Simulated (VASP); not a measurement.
# Bi2Pd (I4/mmm) in VASP: single point with PBEsol

Aim: the single point of Bi2Pd with PBEsol.

Everything below comes from runs of VASP 6.6.1. Logs are shortened: lines on timing, memory, paths and dates and some standing lists are left out, and cuts for length are marked.

## (1) The cell of the first run

Symmetry: I4/mmm, No. 139, tetragonal system. Conventional cell: a = 3.360 Å, b = 3.360 Å, c = 12.799 Å, α = 90.00°, β = 90.00°, γ = 90.00°. Within 3.9 Å of Bi (site symmetry 4mm) lie 4 Pd at 2.95 Å and 9 Bi at 3.36 to 3.74 Å. Within 3.9 Å of Pd (site symmetry 4/mmm) lie 8 Bi at 2.95 Å and 4 Pd at 3.36 Å.

## (2) Single point, PBEsol

File INCAR:

```
SYSTEM = Bi2Pd
  ALGO = Fast
  EDIFF = 1E-6
  ENCUT = 520
  GGA = PS
  ISIF = 2
  ISMEAR = 0
  LASPH = .True.
  LCHARG = .False.
  LREAL = .False.
  LWAVE = .False.
  NBANDS = 27
  NELM = 60
  PREC = Accurate
  SIGMA = 0.05
```

File KPOINTS:

```
k-points
0
Gamma
  14 14 14
  0 0 0
```

File POSCAR:

```
Bi2Pd
1.0
   -1.6801726040      1.6801726040      6.3995336774
    1.6801726040     -1.6801726040      6.3995336774
    1.6801726040      1.6801726040     -6.3995336774
Bi Pd
2 1
Direct
    0.3630715307      0.3630715307      0.0000000000
    0.6369284693      0.6369284693      0.0000000000
    0.0000000000      0.0000000000      0.0000000000
```

Potentials or basis: VASP PAW PBE potentials, release 64 (Bi_d, Pd).

On the command line:

```console
cat potpaw_PBE.64/Bi_d/POTCAR potpaw_PBE.64/Pd/POTCAR > POTCAR
mpirun -np 1 vasp_std > vasp.out
```

OUTCAR:

```text
SYSTEM = Bi2Pd
   EDIFF = 1E-6
   ENCUT = 520
   GGA = PS
   ISIF = 2
   ISMEAR = 0
   LASPH = .True.
   LREAL = .False.
   NELM = 60
   PREC = Accurate

 ion  position               nearest neighbor table
   1  0.363  0.363  0.000-   3 2.95   3 2.95   3 2.95   3 2.95   2 3.51   2 3.74   2 3.74   2 3.74
                             2 3.74
   2  0.637  0.637  0.000-   3 2.95   3 2.95   3 2.95   3 2.95   1 3.51   1 3.74   1 3.74   1 3.74
                             1 3.74
   3  0.000  0.000  0.000-   2 2.95   2 2.95   2 2.95   1 2.95   2 2.95   1 2.95   1 2.95   1 2.95

  LATTYP: Found a body centered tetragonal cell.
 ALAT       =     3.3603452080
 C/A-ratio  =     3.8088549130

  Lattice vectors:

 A1 = (  -1.6801726040,   1.6801726040,   6.3995336774)
 A2 = (   1.6801726040,  -1.6801726040,   6.3995336774)
 A3 = (   1.6801726040,   1.6801726040,  -6.3995336774)

Analysis of symmetry for initial positions (statically):
=====================================================================
 Subroutine PRICEL returns:
 Original cell was already a primitive cell.

 Routine SETGRP: Setting up the symmetry group for a
 body centered tetragonal supercell.

 Subroutine GETGRP returns: Found 16 space group operations
 (whereof 16 operations were pure point group operations)
 out of a pool of 16 trial point group operations.

The static configuration has the point symmetry D_4h.

Analysis of symmetry for dynamics (positions and initial velocities):
=====================================================================
 Subroutine PRICEL returns:
 Original cell was already a primitive cell.

 Routine SETGRP: Setting up the symmetry group for a
 body centered tetragonal supercell.

 Subroutine GETGRP returns: Found 16 space group operations
 (whereof 16 operations were pure point group operations)
 out of a pool of 16 trial point group operations.

The dynamic configuration has the point symmetry D_4h.

 Subroutine INISYM returns: Found 16 space group operations
 (whereof 16 operations are pure point group operations),
 and found     1 'primitive' translations

----------------------------------------------------------------------------------------

                                     Primitive cell

  volume of cell :      72.2630

  direct lattice vectors                    reciprocal lattice vectors
    -1.680172604  1.680172604  6.399533677     0.000000000  0.297588473  0.078130693
     1.680172604 -1.680172604  6.399533677     0.297588473  0.000000000  0.078130693
     1.680172604  1.680172604 -6.399533677     0.297588473  0.297588473  0.000000000

  length of vectors
     6.826418625  6.826418625  6.826418625     0.307674023  0.307674023  0.420853655

  position of ions in fractional coordinates (direct lattice)
     0.363071531  0.363071531  0.000000000
     0.636928469  0.636928469  0.000000000
     0.000000000  0.000000000  0.000000000

  ion indices of the primitive-cell ions
   primitive index   ion index
                 1           1
                 2           2
                 3           3

----------------------------------------------------------------------------------------

 KPOINTS: k-points

Automatic generation of k-mesh.
 Grid dimensions read from file:
 generate k-points for:   14   14   14

 Generating k-lattice:

  Cartesian coordinates                     Fractional coordinates (reciprocal lattice)
     0.000000000  0.021256320  0.005580764     0.071428571  0.000000000  0.000000000
     0.021256320  0.000000000  0.005580764     0.000000000  0.071428571  0.000000000
     0.021256320  0.021256320  0.000000000     0.000000000  0.000000000  0.071428571

  Length of vectors
     0.021976716  0.021976716  0.030060975

  Shift w.r.t. Gamma in fractional coordinates (k-lattice)
     0.000000000  0.000000000  0.000000000

 Subroutine IBZKPT returns following result:
 ===========================================

 Found    244 irreducible k-points:

 Following reciprocal coordinates:
            Coordinates               Weight
  0.000000  0.000000  0.000000      1.000000
  0.071429  0.000000 -0.000000      8.000000
  0.142857  0.000000 -0.000000      8.000000
  0.214286  0.000000  0.000000      8.000000
  0.285714  0.000000 -0.000000      8.000000
  0.357143  0.000000 -0.000000      8.000000
[... 16 lines left out ...]
  0.214286  0.142857 -0.000000     16.000000
  0.285714  0.142857  0.000000     16.000000
 [... further k-points ...]
   k-points           NKPTS =    244   k-points in BZ     NKDIM =    244   number of bands    NBANDS=     27
   number of dos      NEDOS =    301   number of ions     NIONS =      3
   total plane-waves  NPLWV = 157464
   dimension x,y,z NGX =    54 NGY =   54 NGZ =   54
   dimension x,y,z NGXF=   108 NGYF=  108 NGZF=  108
   ions per type =               2   1
   NGX,Y,Z   is equivalent  to a cutoff of  13.15, 13.15, 13.15 a.u.
   NGXF,Y,Z  is equivalent  to a cutoff of  26.30, 26.30, 26.30 a.u.
 SYSTEM =  Bi2Pd
   PREC   = accura    normal or accurate (medium, high low for compatibility)
   ISTART =      0    job   : 0-new  1-cont  2-samecut
   ICHARG =      2    charge: 1-file 2-atom 10-const
   ISPIN  =      1    spin polarized calculation?
   LNONCOLLINEAR =      F non collinear calculations
   LSORBIT =      F    spin-orbit coupling
   LASPH  =      T    aspherical Exc in radial PAW
   ENCUT  =  520.0 eV  38.22 Ry    6.18 a.u.  12.69 12.69 12.69*2*pi/ulx,y,z
   NELM   =     60;   NELMIN=  2; NELMDL= -5     # of ELM steps
   EDIFF  = 0.1E-05   stopping-criterion for ELM
   LREAL  =      F    real-space projection
   EDIFFG = 0.1E-04   stopping-criterion for IOM
   NSW    =      0    number of steps for IOM
   IBRION =     -1    ionic relax: 0-MD 1-quasi-New 2-CG
   NFREE  =      0    steps in history (QN), initial steepest desc. (CG)
   ISIF   =      2    stress and relaxation
   ISYM   =      2    0-nonsym 1-usesym 2-fastsym
   POTIM  = 0.5000    time-step for ionic-motion
   TEBEG  =    0.0;   TEEND  =   0.0 temperature during run
   PSTRESS=    0.0 pullay stress
   NELECT =      40.0000    total number of electrons
   NUPDOWN=      -1.0000    fix difference up-down
   EMIN   =  10.00;   EMAX   =-10.00  energy-range for DOS
   EFERMI =   0.00;   METHOD = LEGACY
   ISMEAR =     0;   SIGMA  =   0.05  broadening in eV -4-tet -1-fermi 0-gaus
   EFERMI_NEDOS =   21; number of points for ismear=-14 and -15
   IALGO  =     68    algorithm
   IMIX   =      4    mixing-type and parameters
     AMIX     =   0.40;   BMIX     =  1.00
     AMIX_MAG =   1.60;   BMIX_MAG =  1.00
  volume/ion in A,a.u.               =      24.09       162.55
  Fermi-wavevector in a.u.,A,eV,Ry     =   1.344176  2.540124 24.583129  1.806809
  Thomas-Fermi vector in A             =   2.472191
   LORBIT       =      0    0 simple, 1 ext, 2 COOP (PROOUT), +10 PAW based schemes
   GGA     = PS    functional components
   LHFCALC =     F    Hartree Fock is set to
   AEXX    =    0.0000 exact exchange contribution
   IVDW    =     0    specifies the selected vdW correction
   LEPSILON=     F    determine dielectric tensor
   LRPA    =     F    only Hartree local field effects (RPA)
 non-spin polarized calculation
 RMM-DIIS sequential band-by-band and
 Gauss-broadening in eV      SIGMA  =   0.05
  energy-cutoff  :      520.00
  volume of cell :       72.26
 maximum number of plane-waves:      1964
 NGX is ok and might be reduce to    54
   NGX = 25   NGY = 25   NGZ = 25

 number of electron      39.9999996 magnetization

 Free energy of the ion-electron system (eV)
  ---------------------------------------------------
  ext. energy  EPLUGINS =         0.00000000
  ---------------------------------------------------
  free energy    TOTEN  =       -15.27351525 eV

  energy without entropy =      -15.27176295  energy(sigma->0) =      -15.27263910

 E-fermi :   9.2038     XC(G=0): -11.3139

 val. band max:        9.1972477398   @ k =  -0.2143  -0.2857   0.0714
 cond. band min:       9.2088300050   @ k =   0.4286   0.2857   0.0714
 fundamental gap:      0.0115822652
 Fermi energy:         9.2037524782

 k-point     1 :       0.0000    0.0000    0.0000
  band No.  band energies     occupation
      1     -14.0122      2.00000
      2     -14.0019      2.00000
      3     -13.9324      2.00000
      4     -13.8698      2.00000
      5     -13.8148      2.00000
      6     -13.8148      2.00000
[... 19 lines left out ...]
     26      15.9974      0.00000
     27      18.0961      0.00000

 k-point     2 :       0.0714    0.0000   -0.0000
  band No.  band energies     occupation
      1     -14.0046      2.00000
      2     -13.9945      2.00000
      3     -13.9293      2.00000
      4     -13.8662      2.00000
      5     -13.8178      2.00000
      6     -13.8144      2.00000
[... 19 lines left out ...]
     26      16.6357      0.00000
     27      17.9645      0.00000

 k-point     3 :       0.1429    0.0000   -0.0000
  band No.  band energies     occupation
      1     -13.9853      2.00000
      2     -13.9772      2.00000
      3     -13.9172      2.00000
      4     -13.8554      2.00000
      5     -13.8258      2.00000
      6     -13.8138      2.00000
[... 19 lines left out ...]
     26      17.6833      0.00000
     27      18.1508      0.00000

 k-point     4 :       0.2143    0.0000    0.0000
  band No.  band energies     occupation
      1     -13.9666      2.00000
      2     -13.9581      2.00000
      3     -13.8911      2.00000
      4     -13.8501      2.00000
      5     -13.8229      2.00000
      6     -13.8212      2.00000
[... 19 lines left out ...]
     26      16.7559      0.00000
     27      17.7589      0.00000

 k-point     5 :       0.2857    0.0000   -0.0000
  band No.  band energies     occupation
      1     -13.9582      2.00000
      2     -13.9401      2.00000
      3     -13.8676      2.00000
      4     -13.8596      2.00000
      5     -13.8259      2.00000
      6     -13.8183      2.00000
[... 19 lines left out ...]
     26      16.6358      0.00000
     27      17.2166      0.00000

 k-point     6 :       0.3571    0.0000   -0.0000
  band No.  band energies     occupation
      1     -13.9544      2.00000
      2     -13.9283      2.00000
      3     -13.8832      2.00000
      4     -13.8582      2.00000
      5     -13.8274      2.00000
      6     -13.8222      2.00000
[... 444 lines left out ...]
      1     -13.9964      2.00000
      2     -13.9867      2.00000
      3     -13.9265      2.00000
      4     -13.8633      2.00000
      5     -13.8186      2.00000
      6     -13.8146      2.00000
[... 19 lines left out ...]
     26      16.8969      0.00000
     27      18.0529      0.00000

 k-point    22 :       0.1429    0.1429   -0.0000
  band No.  band energies     occupation
      1     -13.9528      2.00000
      2     -13.9425      2.00000
      3     -13.9124      2.00000
      4     -13.8472      2.00000
      5     -13.8347      2.00000
      6     -13.8242      2.00000
[... 19 lines left out ...]
     26      17.8667      0.00000
     27      18.0006      0.00000

 k-point    23 :       0.2143    0.1429   -0.0000
  band No.  band energies     occupation
      1     -13.9291      2.00000
      2     -13.9180      2.00000
      3     -13.8904      2.00000
      4     -13.8529      2.00000
      5     -13.8383      2.00000
      6     -13.8214      2.00000
[... 19 lines left out ...]
     26      18.2020      0.00000
     27      18.5790      0.00000

 k-point    24 :       0.2857    0.1429    0.0000
  band No.  band energies     occupation
      1     -13.9225      2.00000
      2     -13.8973      2.00000
      3     -13.8698      2.00000
      4     -13.8567      2.00000
      5     -13.8408      2.00000
      6     -13.8264      2.00000
[... 19 lines left out ...]
     26      17.3585      0.00000
     27      18.4363      0.00000

 [... further k-points ...]

------------------------ aborting loop because EDIFF is reached ----------------------------------------

  FORCE on cell =-STRESS in cart. coord.  units (eV):
  Direction    XX          YY          ZZ          XY          YZ          ZX
  --------------------------------------------------------------------------------------
  -------------------------------------------------------------------------------------
  Total       -0.0041172     -0.0041172     -0.0130410      0.0000000      0.0000000      0.0000000
  in kB       -0.0912846     -0.0912846     -0.2891382      0.0000000      0.0000000      0.0000000
  external PRESSURE =      -0.1572358 kB  Pullay stress =       0.0000000 kB

 VOLUME and BASIS-vectors are now :
 -----------------------------------------------------------------------------
  energy-cutoff  :      520.00
  volume of cell :       72.26
      direct lattice vectors                 reciprocal lattice vectors
    -1.680172604  1.680172604  6.399533677     0.000000000  0.297588473  0.078130693
     1.680172604 -1.680172604  6.399533677     0.297588473  0.000000000  0.078130693
     1.680172604  1.680172604 -6.399533677     0.297588473  0.297588473  0.000000000

 POSITION                                       TOTAL-FORCE (eV/Angst)
 -----------------------------------------------------------------------------------
      0.00000      0.00000      4.64698        -0.000000     -0.000000     -0.007847
      0.00000      0.00000      8.15209         0.000000      0.000000      0.007847
      0.00000      0.00000      0.00000        -0.000000     -0.000000      0.000000
 -----------------------------------------------------------------------------------
    total drift:                                0.000000      0.000000     -0.000000

  FREE ENERGIE OF THE ION-ELECTRON SYSTEM (eV)
  ---------------------------------------------------
  free  energy   TOTEN  =       -15.2735152525 eV

  energy  without entropy=      -15.2717629452  energy(sigma->0) =      -15.27263910
```

Wall time 56 min (1 thread of AMD EPYC 7R43 (Zen 3), shared host); peak memory 0.67 GiB.

What came out:

```
Free energy            : -15.2735 eV
Pressure               : 0.0 GPa
Largest force          : 0.008 eV/Å
Band gap on the k mesh : zero (bands 20 and 21 overlap by 3.13 eV)
```

Forces in eV/Å, atoms in the order of the input:
```
Bi   0.000  0.000 -0.008
Bi   0.000  0.000  0.008
Pd   0.000  0.000  0.000
```

Caveat: the PAW data sets were made with another functional, which shifts forces and pressure a little; spin-orbit coupling is left out, which moves the levels of the heavy elements.
